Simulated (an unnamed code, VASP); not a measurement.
# Cross-check of Si2Ni between VASP and the unnamed code, part 2 of 2

Aim: how closely do two programs agree when they are given the same cell, functional and k mesh? The cell is taken from a series of runs on this material, whose earlier steps may have relaxed, scaled, displaced or heated it; both programs get it as it stands.

VASP 6.6.1 and the unnamed code.

So far: The starting structure; the unnamed code: zone-centre phonons, PBEsol.

## Step 3: VASP: zone-centre phonons, PBEsol

Level of this step: PBEsol, no spin polarisation; plane waves and PAW (Si, Ni) (VASP).

The same cell, functional, mesh and smearing now go to VASP, with its own data sets.

Lines of VASP's logs that name or quote its potential files are left out.

INCAR

```
SYSTEM = Si2Ni
PREC = Accurate
ENCUT = 600
EDIFF = 1E-08
NELM = 120
ISMEAR = 1
SIGMA = 0.2
LREAL = .FALSE.
ALGO = Normal
GGA = PS
NBANDS = 15
LASPH = .TRUE.
LORBIT = 11
LWAVE = .FALSE.
LCHARG = .FALSE.
ISIF = 2
IBRION = 8
GGA_COMPAT = .FALSE.
KPAR = 2
```

POSCAR

```
Si2Ni
1.0
   -0.1196288411      2.6829566045      2.6829566045
    2.6829566045     -0.1196288411      2.6829566045
    2.6829566045      2.6829566045     -0.1196288411
Si Ni
2 1
Direct
    0.2550680155      0.2550680155      0.2550680155
    0.7449319845      0.7449319845      0.7449319845
    0.0000000000      0.0000000000      0.0000000000
```

KPOINTS

```
Automatic mesh
0
Gamma
16 16 16
0 0 0
```

The projector-augmented-wave data sets are Si and Ni (PBE family, release 64).

Started as:

```bash
$ mpirun -np 2 vasp_std
```

Numbers of over 12 decimals in the logs are rounded to 6 here.

The log of the run:

```text
[banner, memory and clock lines left out]
running    2 mpi-ranks, on    1 nodes
 distrk:  each k-point on    1 cores,    2 groups
 distr:  one band on    1 cores,    1 groups

 POSCAR found type information on POSCAR SiNi
 POSCAR found :  2 types and       3 ions
|                                                                             |
|               ----> ADVICE to this user running VASP <----                  |
|                                                                             |
|     You enforced a specific xc type in the INCAR file but a different       |
|     [... a line on the potential file left out ...]
|     I HOPE YOU KNOW WHAT YOU ARE DOING!                                     |
|                                                                             |

 LDA part: xc-table for (Slater+PW92), standard interpolation
 POSCAR, INCAR and KPOINTS ok, starting setup
 FFT: planning ... GRIDC
 FFT: planning ... GRID_SOFT
 FFT: planning ... GRID
 WAVECAR not read
 entering main loop
       N       E                     dE             d eps       ncg     rms          rms(c)
DAV:   1     0.694225903158E+02    0.69423E+02   -0.85489E+03 12542   0.136E+03
DAV:   2    -0.171094712569E+02   -0.86532E+02   -0.79816E+02 13287   0.237E+02
DAV:   3    -0.210479654886E+02   -0.39385E+01   -0.38484E+01 16399   0.547E+01
DAV:   4    -0.211167024208E+02   -0.68737E-01   -0.68669E-01 14614   0.672E+00
DAV:   5    -0.211184909258E+02   -0.17885E-02   -0.17883E-02 16632   0.117E+00    0.169E+01
DAV:   6    -0.268709727183E+02   -0.57525E+01   -0.50334E+01 13200   0.170E+02    0.272E+01
DAV:   7    -0.191049065349E+02    0.77661E+01   -0.14988E+01 15583   0.104E+02    0.453E+00
DAV:   8    -0.189171469499E+02    0.18776E+00   -0.22418E+00 17855   0.252E+01    0.254E+00
DAV:   9    -0.188793922273E+02    0.37755E-01   -0.29600E-01 15902   0.893E+00    0.717E-01
DAV:  10    -0.188764335034E+02    0.29587E-02   -0.99005E-03 17798   0.199E+00    0.333E-01
DAV:  11    -0.188761185831E+02    0.31492E-03   -0.12090E-03 18928   0.384E-01    0.547E-02
DAV:  12    -0.188761305238E+02   -0.11941E-04   -0.54525E-05 14771   0.503E-02    0.299E-02
DAV:  13    -0.188761259288E+02    0.45950E-05   -0.15465E-05 16677   0.897E-02    0.432E-03
DAV:  14    -0.188761260871E+02   -0.15829E-06   -0.17955E-06 14463   0.104E-02    0.197E-03
DAV:  15    -0.188761260606E+02    0.26508E-07   -0.16051E-07 15439   0.453E-03    0.760E-04
DAV:  16    -0.188761260615E+02   -0.92473E-09   -0.28753E-08 13897   0.360E-03
   1 F= -.18876126E+02 E0= -.18876083E+02  d E =-.128410E-03
 Linear response reoptimize wavefunctions to high precision
DAV:   1    -0.188761260729E+02   -0.11376E-07   -0.49892E-09 12706   0.132E-03
DAV:   2    -0.188761260730E+02   -0.50250E-10   -0.38475E-10  7711   0.155E-04
 Linear response DOF=           2
 Linear response progress:
  Degree of freedom:   1/  2
       N       E                     dE             d eps       ncg     rms          rms(c)
RMM:   1    -0.199019814839E-01   -0.19902E-01    0.28025E-02 83290   0.117E+00
RMM:   2    -0.174022032793E-01    0.24998E-02   -0.11638E-03 48786   0.503E-01    0.856E-02
RMM:   3    -0.175404742061E-01   -0.13827E-03   -0.41556E-04 55085   0.143E-01    0.480E-02
RMM:   4    -0.176628694072E-01   -0.12240E-03   -0.73987E-05 45780   0.928E-02    0.361E-02
RMM:   5    -0.176632094403E-01   -0.34003E-06   -0.19210E-05 45887   0.633E-02    0.654E-03
RMM:   6    -0.176538978272E-01    0.93116E-05   -0.27360E-06 57463   0.127E-02    0.345E-03
RMM:   7    -0.176391634639E-01    0.14734E-04   -0.74770E-07 56426   0.579E-03    0.874E-04
RMM:   8    -0.176447264450E-01   -0.55630E-05    0.42918E-08 53821   0.224E-03    0.331E-04
RMM:   9    -0.176446542209E-01    0.72224E-07   -0.23876E-08 59596   0.642E-04    0.855E-05
RMM:  10    -0.176443781521E-01    0.27607E-06    0.13907E-09 58379   0.203E-04    0.234E-05
RMM:  11    -0.176444519308E-01   -0.73779E-07   -0.26287E-10 59153   0.726E-05    0.845E-06
RMM:  12    -0.176444438374E-01    0.80935E-08   -0.10095E-10 60510   0.263E-05    0.408E-06
 first order change of Fermi-energy  -0.37710E-01
 force on displaced ion       1 direction 1 :  -6.622  -0.882  -0.882
 Linear response progress:
  Degree of freedom:   2/  2
       N       E                     dE             d eps       ncg     rms          rms(c)
RMM:   1    -0.191822120754E+00   -0.19182E+00   -0.11382E-01 52449   0.253E+00
RMM:   2    -0.187754672867E+00    0.40674E-02   -0.24092E-03 46930   0.603E-01    0.193E-01
RMM:   3    -0.187617416351E+00    0.13726E-03   -0.30802E-04 52355   0.131E-01    0.114E-01
RMM:   4    -0.188182182558E+00   -0.56477E-03   -0.33947E-04 54910   0.128E-01    0.757E-03
RMM:   5    -0.188147702503E+00    0.34480E-04   -0.59828E-06 56606   0.240E-02    0.449E-03
RMM:   6    -0.188141139486E+00    0.65630E-05   -0.61966E-07 50149   0.890E-03    0.387E-03
RMM:   7    -0.188132171507E+00    0.89680E-05   -0.24456E-07 50155   0.624E-03    0.683E-04
RMM:   8    -0.188124936301E+00    0.72352E-05   -0.51624E-08 58243   0.168E-03    0.279E-04
RMM:   9    -0.188123024296E+00    0.19120E-05   -0.21148E-09 56850   0.435E-04    0.874E-05
RMM:  10    -0.188122144110E+00    0.88019E-06   -0.41038E-10 57260   0.126E-04    0.226E-05
RMM:  11    -0.188121979104E+00    0.16501E-06    0.15507E-11 59507   0.505E-05    0.729E-06
RMM:  12    -0.188121935025E+00    0.44079E-07   -0.46765E-10 59323   0.264E-05    0.309E-06
RMM:  13    -0.188121930101E+00    0.49239E-08   -0.98508E-11 59558   0.149E-05    0.900E-07
 first order change of Fermi-energy   0.29984E-03
 force on displaced ion       3 direction 1 :  -8.266  -1.338  -1.338
 Linear response finished
```

OUTCAR, selected parts (step 3):

```text
ion  position               nearest neighbor table
   1  0.255  0.255  0.255-   3 2.32   3 2.40   3 2.40   3 2.40   2 2.69   2 2.69   2 2.69   2 2.80
                             2 2.80   2 2.80
   2  0.745  0.745  0.745-   3 2.32   3 2.40   3 2.40   3 2.40   1 2.69   1 2.69   1 2.69   1 2.80
                             1 2.80   1 2.80
   3  0.000  0.000  0.000-   1 2.32   2 2.32   2 2.40   2 2.40   2 2.40   1 2.40   1 2.40   1 2.40

  LATTYP: Found a trigonal (rhomboedric) cell.
 ALAT       =     3.7961590250
 COS(alpha) =     0.4549593043

 Subroutine GETGRP returns: Found 12 space group operations
 (whereof 12 operations were pure point group operations)

The static configuration has the point symmetry D_3d.

 Found    417 irreducible k-points:

   k-points           NKPTS =    417   k-points in BZ     NKDIM =    417   number of bands    NBANDS=     15

   dimension x,y,z NGX =    30 NGY =   30 NGZ =   30
   dimension x,y,z NGXF=    60 NGYF=   60 NGZF=   60

   ENCUT  =  600.0 eV  44.10 Ry    6.64 a.u.   7.58  7.58  7.58*2*pi/ulx,y,z

   NELECT =      18.0000    total number of electrons

 k-points in reciprocal lattice and weights: Automatic mesh
   0.00000000  0.00000000  0.00000000       0.000
   0.06250000  0.00000000  0.00000000       0.001
   0.12500000  0.00000000  0.00000000       0.001
   0.18750000  0.00000000  0.00000000       0.001
   0.25000000  0.00000000  0.00000000       0.001
   0.31250000  0.00000000 -0.00000000       0.001
   0.37500000  0.00000000  0.00000000       0.001
   0.43750000  0.00000000  0.00000000       0.001
   0.50000000  0.00000000  0.00000000       0.001
[...]
-0.43750000  0.50000000  0.43750000       0.001
   0.50000000  0.50000000  0.50000000       0.000

 average (electrostatic) potential at core
       1 -80.2371       2 -80.2371       3 -82.5637

  Total       -1.7612109     -1.7612109     -1.7612109      0.8981287      0.8981287      0.8981287
  in kB      -68.4782087    -68.4782087    -68.4782087     34.9204337     34.9204337     34.9204337
  external PRESSURE =     -68.4782087 kB  Pullay stress =       0.0000000 kB

  energy-cutoff  :      600.00
  volume of cell :       41.21
      direct lattice vectors                 reciprocal lattice vectors
    -0.119628841  2.682956605  2.682956605    -0.174338559  0.182474826  0.182474826
     2.682956605 -0.119628841  2.682956605     0.182474826 -0.174338559  0.182474826
     2.682956605  2.682956605 -0.119628841     0.182474826  0.182474826 -0.174338559

 POSITION                                       TOTAL-FORCE (eV/Angst)
 -----------------------------------------------------------------------------------
      1.33816      1.33816      1.33816         0.003578      0.003578      0.003578
      3.90813      3.90813      3.90813        -0.003578     -0.003578     -0.003578
      0.00000      0.00000      0.00000        -0.000000     -0.000000     -0.000000
 -----------------------------------------------------------------------------------
    total drift:                               -0.000000      0.000000      0.000000

 Eigenvectors and eigenvalues of the dynamical matrix
 ----------------------------------------------------

   1 f  =    9.921451 THz    62.338313 2PiTHz  330.943972 cm-1    41.031805 meV
             X         Y         Z           dx          dy          dz
      1.338159  1.338159  1.338159     0.408248    0.408248    0.408248
      3.908125  3.908125  3.908125    -0.408248   -0.408248   -0.408248
      0.000000  0.000000  0.000000    -0.000000    0.000000    0.000000

   2 f  =    9.648059 THz    60.620541 2PiTHz  321.824600 cm-1    39.901147 meV
             X         Y         Z           dx          dy          dz
      1.338159  1.338159  1.338159     0.291680    0.291680    0.291680
      3.908125  3.908125  3.908125     0.291680    0.291680    0.291680
      0.000000  0.000000  0.000000    -0.403954   -0.403954   -0.403954

   3 f  =    8.362539 THz    52.543382 2PiTHz  278.944273 cm-1    34.584666 meV
             X         Y         Z           dx          dy          dz
      1.338159  1.338159  1.338159    -0.253517   -0.322459    0.575977
      3.908125  3.908125  3.908125     0.253517    0.322459   -0.575977
      0.000000  0.000000  0.000000     0.000000   -0.000000    0.000000

   4 f  =    8.362539 THz    52.543382 2PiTHz  278.944273 cm-1    34.584666 meV
             X         Y         Z           dx          dy          dz
      1.338159  1.338159  1.338159    -0.518712    0.478908    0.039804
      3.908125  3.908125  3.908125     0.518712   -0.478908   -0.039804
      0.000000  0.000000  0.000000    -0.000000    0.000000    0.000000

   5 f  =    7.669359 THz    48.188005 2PiTHz  255.822285 cm-1    31.717907 meV
             X         Y         Z           dx          dy          dz
      1.338159  1.338159  1.338159     0.369772   -0.027276   -0.342496
      3.908125  3.908125  3.908125     0.369772   -0.027276   -0.342496
      0.000000  0.000000  0.000000    -0.513034    0.037843    0.475190

   6 f  =    7.669359 THz    48.188005 2PiTHz  255.822285 cm-1    31.717907 meV
             X         Y         Z           dx          dy          dz
      1.338159  1.338159  1.338159     0.181993   -0.411229    0.229236
      3.908125  3.908125  3.908125     0.181993   -0.411229    0.229236
      0.000000  0.000000  0.000000    -0.252502    0.570551   -0.318049

   7 f/i=    0.004893 THz     0.030745 2PiTHz    0.163221 cm-1     0.020237 meV
             X         Y         Z           dx          dy          dz
      1.338159  1.338159  1.338159     0.285639    0.285639    0.285639
      3.908125  3.908125  3.908125     0.285639    0.285639    0.285639
      0.000000  0.000000  0.000000     0.412498    0.412498    0.412498

   8 f/i=    0.010824 THz     0.068010 2PiTHz    0.361056 cm-1     0.044765 meV
             X         Y         Z           dx          dy          dz
      1.338159  1.338159  1.338159     0.401794   -0.240028   -0.161767
      3.908125  3.908125  3.908125     0.401794   -0.240028   -0.161767
      0.000000  0.000000  0.000000     0.579192   -0.346003   -0.233189

   9 f/i=    0.010824 THz     0.068010 2PiTHz    0.361056 cm-1     0.044765 meV
             X         Y         Z           dx          dy          dz
      1.338159  1.338159  1.338159    -0.045184   -0.325372    0.370556
      3.908125  3.908125  3.908125    -0.045184   -0.325372    0.370556
      0.000000  0.000000  0.000000    -0.065134   -0.469028    0.534162

 ELASTIC MODULI CONTR FROM IONIC RELAXATION (kBar)
 Direction    XX          YY          ZZ          XY          YZ          ZX
 --------------------------------------------------------------------------------
 XX          -4.9493     -2.5784     -2.5784    -28.8815     -3.0408    -28.6218
 YY          -2.5784     -4.9493     -2.5784    -28.6218    -28.8815     -3.0408
 ZZ          -2.5784     -2.5784     -4.9493     -3.0408    -28.6218    -28.8815
 XY         -28.8815    -28.6218     -3.0408   -306.7971    -27.9570    -27.9570
 YZ          -3.0408    -28.8815    -28.6218    -27.9570   -306.7971    -27.9570
 ZX         -28.6218     -3.0408    -28.8815    -27.9570    -27.9570   -306.7971
 --------------------------------------------------------------------------------
```

This run has no spin polarisation, so a moment on Ni, if there is one, isn't seen.

## Step 4: Differences

Known differences besides the potentials themselves: the data sets hold 26 valence electrons in the unnamed code (on its PAW soft_1 files) and 18 in VASP; the cutoff is 420 eV in the unnamed code and 600 eV in VASP; the unnamed code makes its cores anew for this functional, VASP keeps those of its PBE data sets. Total energies have different zeros and are not compared.

The two programs side by side:

```tsv
quantity	unnamed code	VASP	difference
optical mode 1 to 2 (cm⁻¹)	254.8	255.8	-0.39 %
optical mode 3 to 4 (cm⁻¹)	280.1	278.9	+0.40 %
optical mode 5 (cm⁻¹)	321.1	321.8	-0.24 %
optical mode 6 (cm⁻¹)	331.9	330.9	+0.29 %
```

Modes are paired by rising frequency, not by their patterns, so a pair may set unlike modes beside each other; they are those without the splitting of longitudinal modes.

## Step 5: What came out

```json
{"r.m.s. difference of the optical zone-centre modes, each program's sorted by frequency (zone-centre phonons, PBEsol)": "1.0 cm⁻¹"}
```

In words: The r.m.s. difference of the optical zone-centre modes, each program's sorted by frequency is 1.0 cm⁻¹ (zone-centre phonons, PBEsol). The data sets hold unlike numbers of valence electrons (26 in the unnamed code and 18 in VASP), so part of the differences may come from the potentials. How closely two codes agree says nothing of how well the functional describes the real material.

[Lines on the potential files, build, host, timing and source positions are cut from VASP's logs without a mark.]

[Logs are printed without paths, hosts, clocks, repeated set-up lines and the standing remarks that a program may print on its own settings, such as how far it seeks lower states.]

[Hosts, paths, dates, database ids (printed as entryN), source tags and the programs' standing remarks are cut or masked in the printed files.]

[VASP runs that did not converge can be left out without a line of their own.]
